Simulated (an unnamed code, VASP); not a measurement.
# ZnSe (Stilleite) in two plane-wave programs, part 2 of 2

Wanted: the spread between two codes on one cell, functional and k mesh. The cell is taken from a series of runs on this material, whose earlier steps may have relaxed, scaled, displaced or heated it; both programs get it as it stands.

VASP 6.6.1 and the unnamed code.

So far: Starting point; VASP: zone-centre phonons, PBE.

## Step 3: unnamed code: zone-centre phonons, PBE

Level of this step: the unnamed code beside VASP: Kohn-Sham DFT, plane waves, PBE (unnamed code).

The unnamed code runs on its PAW soft_1 files.

The same cell, functional and mesh now go to the unnamed code, which takes its cutoff from its data sets.

Input file input.yaml:

```yaml
crystal:
  lattice:
    - [-0.0287048499, 2.8376930537, 2.8987457805]
    - [2.8376930537, -0.0287048499, 2.8987457805]
    - [2.8089882038, 2.8089882038, 0.0]
  atoms:
    - { symbol: Zn, position: [0.0016555926, 0.0016555926, -0.0016555926] }
    - { symbol: Se, position: [0.7483444074, 0.7483444074, 0.7516555926] }
kpoints:
  mp_grid: { grid: [12, 12, 12] }
hamiltonian:
  xc: pbe
  pseudopotentials: { kind: paw, paw: { folder: soft_1 } }
scf:
  occupations: { method: fixed }
output:
  eigenvalues: true
phonons:
  method: dfpt
```

Launch:

```console
$ dft run input.yaml --threads 4 --pin off --max-ram 10240MiB --backend cpu --events-out ev --progress --plain --runs-dir out
```

Numbers of over 12 decimals in the logs are rounded to 6 here.

What it wrote:

```text
zone centre: on kpoints.mp_grid the ground state, and the responses unless they are solved on pairs of k-points, stand on 476 of the mesh's 1728 k-points, reduced under 2 symmetry operations, with k and −k counted as one. Each operation leaves every solved displacement unchanged or reverses it
Engine: dft, aarch64-unknown-linux-gnu
Pseudopotentials: kind: paw
Pseudopotential: Zn, paw, valence charge 12, recommended cutoff 420 eV (normal), soft_1/Zn.paw
Pseudopotential: Se, paw, valence charge 16, recommended cutoff 420 eV (normal), soft_1/Se.paw
Functional definition: PBE
  parameter kappa = 0.804
  parameter beta = 0.066725
  exchange = pbe_x(kappa = kappa, mu = beta*pi^2/3)
  correlation = pbe_c(beta = beta)
Crystal: 2 atoms, lattice volume = 46.680 Å³
Basis set: ecut = 420 eV, 917 PW (Γ), exchange–correlation on 60×60×60 points (8 copies of the dense FFT grid, shifted against one another)
Bands: 18, of which v1, the nominal top of the filled ones, is band 14 counted from 1 (13 counted from 0)
Symmetry: 4 space group operations
k-points: 476 of 1728 (irreducible under 2 space group operations, time reversal used)
Non-local potential: Zn, projectors of the file, l = 0: 2, l = 1: 2, l = 2: 3, l = 3: 1
Non-local potential: Se, projectors of the file, l = 0: 2, l = 1: 2, l = 2: 3, l = 3: 1
PAW form: soft (Blöchl's): semilocal exchange-correlation on the pseudo side does not see the compensation charge
PAW one-centre angular grid: Zn, 590 points (default); XC on 64 Gauss nodes
PAW one-centre angular grid: Se, 590 points (default); XC on 64 Gauss nodes
Initial density: superposition of atomic densities (chi_scale 0.1, normalization cell, long waves kept (reshape's long-wave potential 0.00 eV rms))
Initial wavefunctions: pseudopotential atomic-orbital guess
Functional: x = pbe(κ = 0.804, μ = 0.219515), c = pbe(β = 0.066725)
SCF iter   1: F=—  HF=-8789.886238 eV  |F-HF|=—  |Δ(HF+E_count)|=         —  Δρ=6.12e-2  dr2=1.08e0  ethr=3.10e-3  ⟨swp⟩=4.3  Hψ=41249  notcnv=0  defer=784
preconditioner: auto → none  [insulator: Δε(μ)=0.944 eV  Ē_g=12.669 eV  n_scr=14 (ndim 8)  ℏωp=23.1 eV  f_vac=0.066  ε∞_Penn≈4.3]
SCF iter   2: F=—  HF=-8789.637728 eV  |F-HF|=—  |Δ(HF+E_count)|=   2.49e-1  Δρ=2.53e-2  dr2=2.03e-1  ethr=3.10e-3  ⟨swp⟩=3.0  Hψ=18904  notcnv=0  defer=921
SCF iter   3: F=—  HF=-8789.549316 eV  |F-HF|=—  |Δ(HF+E_count)|=   8.84e-2  Δρ=1.22e-2  dr2=3.64e-2  ethr=7.24e-4  ⟨swp⟩=2.0  Hψ=17167  notcnv=0  defer=915
SCF iter   4: F=—  HF=-8789.543765 eV  |F-HF|=—  |Δ(HF+E_count)|=   5.55e-3  Δρ=2.79e-3  dr2=2.12e-3  ethr=1.30e-4  ⟨swp⟩=2.0  Hψ=17168  notcnv=0  defer=920
SCF iter   5: F=—  HF=-8789.544048 eV  |F-HF|=—  |Δ(HF+E_count)|=   2.83e-4  Δρ=1.02e-3  dr2=3.18e-4  ethr=7.57e-6  ⟨swp⟩=2.0  Hψ=13809  notcnv=0  defer=951
SCF iter   6: F=—  HF=-8789.544135 eV  |F-HF|=—  |Δ(HF+E_count)|=   8.65e-5  Δρ=7.28e-5  dr2=1.93e-6  ethr=1.14e-6  ⟨swp⟩=2.0  Hψ=16170  notcnv=0  defer=952
SCF iter   7: F=—  HF=-8789.544135 eV  |F-HF|=—  |Δ(HF+E_count)|=   4.75e-8  Δρ=3.25e-5  dr2=4.41e-7  ethr=6.91e-9  ⟨swp⟩=2.0  Hψ=15232  notcnv=0  defer=23
SCF iter   8: F=—  HF=-8789.544135 eV  |F-HF|=—  |Δ(HF+E_count)|=   9.74e-8  Δρ=1.10e-5  dr2=3.02e-8  ethr=1.58e-9  ⟨swp⟩=2.4  Hψ=13420  notcnv=0  defer=30
SCF iter   9: F=—  HF=-8789.544135 eV  |F-HF|=—  |Δ(HF+E_count)|=   4.08e-9  Δρ=1.27e-6  dr2=5.31e-10  ethr=1.08e-10  ⟨swp⟩=2.0  Hψ=12277  notcnv=0  defer=29
SCF iter  10: F=-8789.544135 eV  HF=-8789.544135 eV  |F-HF|=5.46e-12  |Δ(HF+E_count)|=  4.55e-11  Δρ=1.64e-7  dr2=1.36e-11  ethr=1.00e-12  ⟨swp⟩=8.8  Hψ=53933  notcnv=0
SCF 1 converged in 10 iterations: F = -8789.544135 eV  dr2 = 1.36e-11
  greatest PAW one-centre occupation: 1.000 electrons in one spin orbital (limit 2), on the Se atom at site 1 (counted from 0), in its partial waves of l = 2
DFPT response loops at Γ: preconditioner auto → none (the input reference at scf.mixing.eps_inf says where Resta's filter doesn't serve); β = 0.50; Broyden in place of MSR1
SCF converged after 10 iterations
Free energy (F): -8789.544135 eV
Harris-Foulkes:  -8789.544135 eV  (|F-HF|=5.46e-12)
Internal energy: -8789.544135 eV  (E = F + TS)
E sigma→0 (E₀):  -8789.544135 eV
Fermi energy:    6.290387 eV
--- Per-component energies (eV) ---
  E_band       = -395.647744
  E_kinetic    = 257.610052
  E_local      = -4877.425550  (includes V_loc(G=0)·N_el)
  E_nonlocal   = 466.196006
  E_hartree    = 2253.909136
  E_xc         = -163.226416
  E_vxc        = -140.982311  (∫ρ·V_xc dr)
  E_paw        = -4028.259325  (= ΣΔE_a)
  E_vpaw       = -608.863603  (= ΣTr[D̂ρ^β])
  E_aug_tail   = -0.000618  (compensation charges beyond the density's cutoff)
  E_ewald      = -2698.347420
  E_smearing   = -0.000000  (= −TS)
  E_closure    = -0.000000  (closes the sum)
  Σ components = -8789.544135   (vs F -8789.544135, Δ=0.00e0)
--- Band table (eV; the first three rows and the last of 476) ---
  k-point 0: bands = [... 10 lower, 0.1012, 6.1476, 6.1737, 6.2904, 7.3833, 11.9021, 12.0360, 12.1437]
  k-point 1: bands = [... 10 lower, 0.1001, 5.4949, 6.1078, 6.1285, 7.9926, 12.0061, 12.0269, 12.1954]
  k-point 2: bands = [... 10 lower, 0.0982, 4.3688, 5.9394, 5.9397, 8.6340, 12.0721, 12.3240, 12.4623]
  k-point 475: bands = [... 10 lower, 0.2534, 1.4832, 4.0834, 4.2874, 9.2678, 9.8470, 16.6067, 17.2792]
--- Phonons (Γ-DFPT): 4 representative perturbations + reference, on 476 of 1728 k-points (Σ response iterations 12) ---
  k mesh reduced under 2 symmetry operations, with k and −k counted as one. Each operation leaves every solved displacement unchanged or reverses it
  ASR residual: 7.281e-5 → 0.000e0 eV/Å²; symmetrization residual: 1.374e-6 eV/Å²
  ASR residual per site (eV/Å²): 4.63e-5 7.28e-5
  Γ frequencies (cm⁻¹): 0.00 0.00 0.00 195.17 198.43 198.81
  non-analytic LO–TO correction: not included (Born effective charges unavailable; polar crystals: no LO–TO splitting at Γ)
```

The job ended after 46 s (4 threads of Arm Neoverse V2, shared host; peak memory 1.4 GiB).

## Step 4: Differences

Known differences besides the potentials themselves: fixed occupations in the unnamed code, narrow Gaussian smearing in VASP; the data sets hold 28 valence electrons in the unnamed code (on its PAW soft_1 files) and 18 in VASP; the cutoff is 420 eV in the unnamed code and 500 eV in VASP. Total energies have different zeros and are not compared.

Both answers:

```csv
quantity,unnamed code,VASP,difference
optical mode 1 (cm⁻¹),195.2,197.7,-1.29 %
optical mode 2 (cm⁻¹),198.4,200.4,-0.97 %
optical mode 3 (cm⁻¹),198.8,200.9,-1.04 %
```

Modes are paired by rising frequency, not by their patterns, so a pair may set unlike modes beside each other; they are those without the splitting of longitudinal modes.

## Step 5: What came out

```
r.m.s. difference of the optical zone-centre modes, each program's sorted by frequency (zone-centre phonons, PBE) : 2.2 cm⁻¹
difference in optical mode 1 (zone-centre phonons, PBE)                                                           : -1.3 %
```

In words: The r.m.s. difference of the optical zone-centre modes, each program's sorted by frequency is 2.2 cm⁻¹ (zone-centre phonons, PBE). The data sets hold unlike numbers of valence electrons (28 in the unnamed code and 18 in VASP), so part of the differences may come from the potentials. Among the rows given in per cent, the largest difference of the zone-centre phonons, PBE pair is in optical mode 1, -1.3 %. Such differences can come from data sets, numerical settings and the points named under the comparisons, not from the functional's error against experiment.

[Lines on the potential files, build, host, timing and source positions are cut from VASP's logs without a mark.]

[Logs are printed without paths, hosts, clocks, repeated set-up lines and the standing remarks that a program may print on its own settings, such as how far it seeks lower states.]

[Hosts, paths, dates, database ids (printed as entryN), source tags and the programs' standing remarks are cut or masked in the printed files.]

[VASP runs that did not converge can be left out without a line of their own.]
